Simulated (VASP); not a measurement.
# CdS (Greenockite) (P6_3mc) in VASP: single point with LDA

Aim: the single point of CdS (Greenockite) with LDA.

Program: VASP 6.6.1. These are calculated values, not measurements. Logs are shortened: lines on timing, memory, paths and dates and some standing lists are left out, and cuts for length are marked.

**Measured values to compare with.**

“Isotope dependence of band-gap energy”, 2008, arxiv:0807.2152 quotes, for a bulk crystal of CdS: band gap 2.5809 ± 0.0002 eV.

The runs below are set against these values where they give the same quantity.

**1. Starting point**

The structure is hexagonal, space group P6_3mc (No. 186). Conventional cell: a = 4.137 Å, b = 4.137 Å, c = 6.714 Å, α = 90.00°, β = 90.00°, γ = 120.00°. Around Cd (site symmetry 3m) lie 4 S at 2.53 Å. Around S (site symmetry 3m) lie 4 Cd at 2.53 Å.

**2. Single point, LDA**

Input file INCAR:

```
SYSTEM = CdS
  ALGO = Normal
  EDIFF = 1E-6
  ENCUT = 520
  ISIF = 2
  ISMEAR = 0
  LASPH = .True.
  LCHARG = .False.
  LREAL = .False.
  LUSENCCL = .False.
  LWAVE = .False.
  NBANDS = 26
  NELM = 80
  PREC = Accurate
  SIGMA = 0.01
```

Input file KPOINTS:

```
k-points
0
Gamma
  6 6 4
  0 0 0
```

Input file POSCAR:

```
CdS
1.0
    4.1370000000      0.0000000000      0.0000000000
   -2.0685000000      3.5827470955      0.0000000000
    0.0000000000      0.0000000000      6.7144000000
Cd S
2 2
Direct
    0.6666666667      0.3333333333     -0.0010406994
    0.3333333333      0.6666666667      0.4989593006
    0.6666666667      0.3333333333      0.3760406994
    0.3333333333      0.6666666667      0.8760406994
```

Potentials or basis: VASP PAW LDA potentials, release 64 (Cd, S).

Launch:

```sh
cat potpaw_LDA.64/Cd/POTCAR potpaw_LDA.64/S/POTCAR > POTCAR
mpirun -np 1 vasp_std > vasp.out
```

OUTCAR:

```text
SYSTEM = CdS
   EDIFF = 1E-6
   ENCUT = 520
   ISIF = 2
   ISMEAR = 0
   LASPH = .True.
   LREAL = .False.
   NELM = 80
   PREC = Accurate

 ion  position               nearest neighbor table
   1  0.667  0.333  0.999-   4 2.53   4 2.53   4 2.53   3 2.53
   2  0.333  0.667  0.499-   3 2.53   3 2.53   3 2.53   4 2.53
   3  0.667  0.333  0.376-   2 2.53   2 2.53   2 2.53   1 2.53
   4  0.333  0.667  0.876-   1 2.53   1 2.53   1 2.53   2 2.53

  LATTYP: Found a hexagonal cell.
 ALAT       =     4.1370000000
 C/A-ratio  =     1.6230118443

  Lattice vectors:

 A1 = (   4.1370000000,   0.0000000000,   0.0000000000)
 A2 = (  -2.0685000000,   3.5827470955,   0.0000000000)
 A3 = (   0.0000000000,   0.0000000000,   6.7144000000)

Analysis of symmetry for initial positions (statically):
=====================================================================
 Subroutine PRICEL returns:
 Original cell was already a primitive cell.

 Routine SETGRP: Setting up the symmetry group for a
 hexagonal supercell.

 Subroutine GETGRP returns: Found 12 space group operations
 (whereof  6 operations were pure point group operations)
 out of a pool of 24 trial point group operations.

The static configuration has the point symmetry C_3v.
 The point group associated with its full space group is C_6v.

Analysis of symmetry for dynamics (positions and initial velocities):
=====================================================================
 Subroutine PRICEL returns:
 Original cell was already a primitive cell.

 Routine SETGRP: Setting up the symmetry group for a
 hexagonal supercell.

 Subroutine GETGRP returns: Found 12 space group operations
 (whereof  6 operations were pure point group operations)
 out of a pool of 24 trial point group operations.

The dynamic configuration has the point symmetry C_3v.
 The point group associated with its full space group is C_6v.

 Subroutine INISYM returns: Found 12 space group operations
 (whereof  6 operations are pure point group operations),
 and found     1 'primitive' translations

----------------------------------------------------------------------------------------

                                     Primitive cell

  volume of cell :      99.5197

  direct lattice vectors                    reciprocal lattice vectors
     4.137000000  0.000000000  0.000000000     0.241721054  0.139557716 -0.000000000
    -2.068500000  3.582747095  0.000000000     0.000000000  0.279115431  0.000000000
     0.000000000  0.000000000  6.714400000     0.000000000 -0.000000000  0.148933635

  length of vectors
     4.137000000  4.137000000  6.714400000     0.279115431  0.279115431  0.148933635

  position of ions in fractional coordinates (direct lattice)
     0.666666667  0.333333333  0.998959301
     0.333333333  0.666666667  0.498959301
     0.666666667  0.333333333  0.376040699
     0.333333333  0.666666667  0.876040699

  ion indices of the primitive-cell ions
   primitive index   ion index
                 1           1
                 2           2
                 3           3
                 4           4

----------------------------------------------------------------------------------------

 KPOINTS: k-points

Automatic generation of k-mesh.
 Grid dimensions read from file:
 generate k-points for:    6    6    4

 Generating k-lattice:

  Cartesian coordinates                     Fractional coordinates (reciprocal lattice)
     0.040286842  0.023259619 -0.000000000     0.166666667 -0.000000000  0.000000000
     0.000000000  0.046519239  0.000000000     0.000000000  0.166666667  0.000000000
     0.000000000 -0.000000000  0.037233409     0.000000000  0.000000000  0.250000000

  Length of vectors
     0.046519239  0.046519239  0.037233409

  Shift w.r.t. Gamma in fractional coordinates (k-lattice)
     0.000000000  0.000000000  0.000000000

 Subroutine IBZKPT returns following result:
 ===========================================

 Found     21 irreducible k-points:

 Following reciprocal coordinates:
            Coordinates               Weight
  0.000000  0.000000  0.000000      1.000000
  0.166667  0.000000  0.000000      6.000000
  0.333333  0.000000  0.000000      6.000000
  0.500000  0.000000  0.000000      3.000000
  0.166667  0.166667  0.000000      6.000000
  0.333333  0.166667  0.000000     12.000000
[... 13 lines left out ...]
  0.333333  0.166667  0.500000     12.000000
  0.333333  0.333333  0.500000      2.000000
   k-points           NKPTS =     21   k-points in BZ     NKDIM =     21   number of bands    NBANDS=     26
   number of dos      NEDOS =    301   number of ions     NIONS =      4
   total plane-waves  NPLWV =  51200
   dimension x,y,z NGX =    32 NGY =   32 NGZ =   50
   dimension x,y,z NGXF=    64 NGYF=   64 NGZF=  100
   ions per type =               2   2
   NGX,Y,Z   is equivalent  to a cutoff of  12.86, 12.86, 12.38 a.u.
   NGXF,Y,Z  is equivalent  to a cutoff of  25.72, 25.72, 24.76 a.u.
 SYSTEM =  CdS
   PREC   = accura    normal or accurate (medium, high low for compatibility)
   ISTART =      0    job   : 0-new  1-cont  2-samecut
   ICHARG =      2    charge: 1-file 2-atom 10-const
   ISPIN  =      1    spin polarized calculation?
   LNONCOLLINEAR =      F non collinear calculations
   LSORBIT =      F    spin-orbit coupling
   LASPH  =      T    aspherical Exc in radial PAW
   ENCUT  =  520.0 eV  38.22 Ry    6.18 a.u.   7.69  7.69 12.48*2*pi/ulx,y,z
   NELM   =     80;   NELMIN=  2; NELMDL= -5     # of ELM steps
   EDIFF  = 0.1E-05   stopping-criterion for ELM
   LREAL  =      F    real-space projection
[... 7 lines left out ...]
   TEBEG  =    0.0;   TEEND  =   0.0 temperature during run
   PSTRESS=    0.0 pullay stress
   NELECT =      36.0000    total number of electrons
   NUPDOWN=      -1.0000    fix difference up-down
   EMIN   =  10.00;   EMAX   =-10.00  energy-range for DOS
   EFERMI =   0.00;   METHOD = LEGACY
   ISMEAR =     0;   SIGMA  =   0.01  broadening in eV -4-tet -1-fermi 0-gaus
   EFERMI_NEDOS =   21; number of points for ismear=-14 and -15
   IALGO  =     38    algorithm
   IMIX   =      4    mixing-type and parameters
     AMIX     =   0.40;   BMIX     =  1.00
     AMIX_MAG =   1.60;   BMIX_MAG =  1.00
  volume/ion in A,a.u.               =      24.88       167.90
  Fermi-wavevector in a.u.,A,eV,Ry     =   1.166468  2.204304 18.512724  1.360647
  Thomas-Fermi vector in A             =   2.302980
   LORBIT       =      0    0 simple, 1 ext, 2 COOP (PROOUT), +10 PAW based schemes
   GGA     = CA    functional components
   LHFCALC =     F    Hartree Fock is set to
   AEXX    =    0.0000 exact exchange contribution
   IVDW    =     0    specifies the selected vdW correction
   LEPSILON=     F    determine dielectric tensor
   LRPA    =     F    only Hartree local field effects (RPA)
 non-spin polarized calculation
 Gauss-broadening in eV      SIGMA  =   0.01
  energy-cutoff  :      520.00
  volume of cell :       99.52
 maximum number of plane-waves:      2719
 NGX is ok and might be reduce to    32
   NGX = 15   NGY = 15   NGZ = 25

 number of electron      35.9999997 magnetization

 Free energy of the ion-electron system (eV)
  ---------------------------------------------------
  ext. energy  EPLUGINS =         0.00000000
  ---------------------------------------------------
  free energy    TOTEN  =       -14.79354808 eV

  energy without entropy =      -14.79354808  energy(sigma->0) =      -14.79354808

 E-fermi :   1.2002     XC(G=0):  -9.5665

 val. band max:        1.0985830280   @ k =   0.0000   0.0000   0.0000
 cond. band min:       2.0633734500   @ k =   0.0000   0.0000   0.0000
 fundamental gap:      0.9647904221
 Fermi energy:         1.2002157826

 k-point     1 :       0.0000    0.0000    0.0000
  band No.  band energies     occupation
      1     -11.2400      2.00000
      2     -10.7915      2.00000
      3      -6.6455      2.00000
      4      -6.6395      2.00000
      5      -6.6395      2.00000
      6      -6.5556      2.00000
[... 18 lines left out ...]
     25       8.5192      0.00000
     26       8.5711      0.00000

 k-point     2 :       0.1667    0.0000    0.0000
  band No.  band energies     occupation
      1     -11.1418      2.00000
      2     -10.7496      2.00000
      3      -6.6151      2.00000
      4      -6.6014      2.00000
      5      -6.5684      2.00000
      6      -6.5081      2.00000
[... 18 lines left out ...]
     25       8.4356      0.00000
     26       9.0984      0.00000

 k-point     3 :       0.3333    0.0000    0.0000
  band No.  band energies     occupation
      1     -10.9294      2.00000
      2     -10.6798      2.00000
      3      -6.5609      2.00000
      4      -6.5434      2.00000
      5      -6.4216      2.00000
      6      -6.3907      2.00000
[... 18 lines left out ...]
     25       9.2386      0.00000
     26       9.7579      0.00000

 k-point     4 :       0.5000    0.0000    0.0000
  band No.  band energies     occupation
      1     -10.8039      2.00000
      2     -10.6638      2.00000
      3      -6.5458      2.00000
      4      -6.5260      2.00000
      5      -6.3419      2.00000
      6      -6.3385      2.00000
[... 18 lines left out ...]
     25       9.3049      0.00000
     26      10.9912      0.00000

 k-point     5 :       0.1667    0.1667    0.0000
  band No.  band energies     occupation
      1     -10.9857      2.00000
      2     -10.6947      2.00000
      3      -6.5676      2.00000
      4      -6.5559      2.00000
      5      -6.4460      2.00000
      6      -6.4456      2.00000
[... 18 lines left out ...]
     25       9.0473      0.00000
     26       9.5927      0.00000

 k-point     6 :       0.3333    0.1667    0.0000
  band No.  band energies     occupation
      1     -10.8055      2.00000
      2     -10.6644      2.00000
      3      -6.5594      2.00000
      4      -6.4969      2.00000
      5      -6.3625      2.00000
      6      -6.3501      2.00000
[... 340 lines left out ...]
 k-point    18 :       0.5000    0.0000    0.5000
  band No.  band energies     occupation
      1     -10.7223      2.00000
      2     -10.7223      2.00000
      3      -6.5170      2.00000
      4      -6.5170      2.00000
      5      -6.4277      2.00000
      6      -6.4277      2.00000
[... 18 lines left out ...]
     25       9.3662      0.00000
     26       9.3662      0.00000

 k-point    19 :       0.1667    0.1667    0.5000
  band No.  band energies     occupation
      1     -10.8307      2.00000
      2     -10.8307      2.00000
      3      -6.5155      2.00000
      4      -6.5155      2.00000
      5      -6.4889      2.00000
      6      -6.4889      2.00000
[... 18 lines left out ...]
     25       8.9234      0.00000
     26       8.9234      0.00000

 k-point    20 :       0.3333    0.1667    0.5000
  band No.  band energies     occupation
      1     -10.7234      2.00000
      2     -10.7234      2.00000
      3      -6.4896      2.00000
      4      -6.4896      2.00000
      5      -6.4382      2.00000
      6      -6.4382      2.00000
[... 18 lines left out ...]
     25       9.3870      0.00000
     26       9.3870      0.00000

 k-point    21 :       0.3333    0.3333    0.5000
  band No.  band energies     occupation
      1     -10.6889      2.00000
      2     -10.6889      2.00000
      3      -6.4572      2.00000
      4      -6.4572      2.00000
      5      -6.4386      2.00000
      6      -6.4386      2.00000
[... 18 lines left out ...]
     25      10.2487      0.00000
     26      10.2487      0.00000

------------------------ aborting loop because EDIFF is reached ----------------------------------------

  FORCE on cell =-STRESS in cart. coord.  units (eV):
  Direction    XX          YY          ZZ          XY          YZ          ZX
  --------------------------------------------------------------------------------------
  -------------------------------------------------------------------------------------
  Total       -1.3636017     -1.3636017     -1.2648529      0.0000000     -0.0000000     -0.0000000
  in kB      -21.9527660    -21.9527660    -20.3629987      0.0000000     -0.0000000     -0.0000000
  external PRESSURE =     -21.4228436 kB  Pullay stress =       0.0000000 kB

 VOLUME and BASIS-vectors are now :
 -----------------------------------------------------------------------------
  energy-cutoff  :      520.00
  volume of cell :       99.52
      direct lattice vectors                 reciprocal lattice vectors
     4.137000000  0.000000000  0.000000000     0.241721054  0.139557716 -0.000000000
    -2.068500000  3.582747095  0.000000000     0.000000000  0.279115431  0.000000000
     0.000000000  0.000000000  6.714400000     0.000000000 -0.000000000  0.148933635

 POSITION                                       TOTAL-FORCE (eV/Angst)
 -----------------------------------------------------------------------------------
      2.06850      1.19425      6.70741         0.000000      0.000000      0.001728
     -0.00000      2.38850      3.35021        -0.000000      0.000000      0.001728
      2.06850      1.19425      2.52489        -0.000000      0.000000     -0.001728
     -0.00000      2.38850      5.88209         0.000000     -0.000000     -0.001728
 -----------------------------------------------------------------------------------
    total drift:                               -0.000000     -0.000000     -0.000508

  FREE ENERGIE OF THE ION-ELECTRON SYSTEM (eV)
  ---------------------------------------------------
  free  energy   TOTEN  =       -14.7935480754 eV

  energy  without entropy=      -14.7935480754  energy(sigma->0) =      -14.79354808
```

Run time: 74 s. Hardware: 1 × NVIDIA H100 80GB with 1 thread of AMD EPYC 7R13 (Zen 3), shared host; peak memory 1.3 GiB.

Results:

- Free energy: -14.7935 eV
- Pressure: -2.1 GPa
- Band gap on the k mesh: 0.96 eV, direct

**3. Comparison with measurements**

Step 2. Measured gap of CdS: 2.5809 eV (quoted in “Isotope dependence of band-gap energy”, 2008, arxiv:0807.2152). This calculation gives 0.96 eV (-1.62 eV). So large a miss can be the level of theory's own, or it may mean another phase, state or a wrong row. Spin-orbit coupling on Cd is left out. The value is that of LDA, without temperature or zero-point motion. Semilocal functionals fall short of measured gaps as a rule.
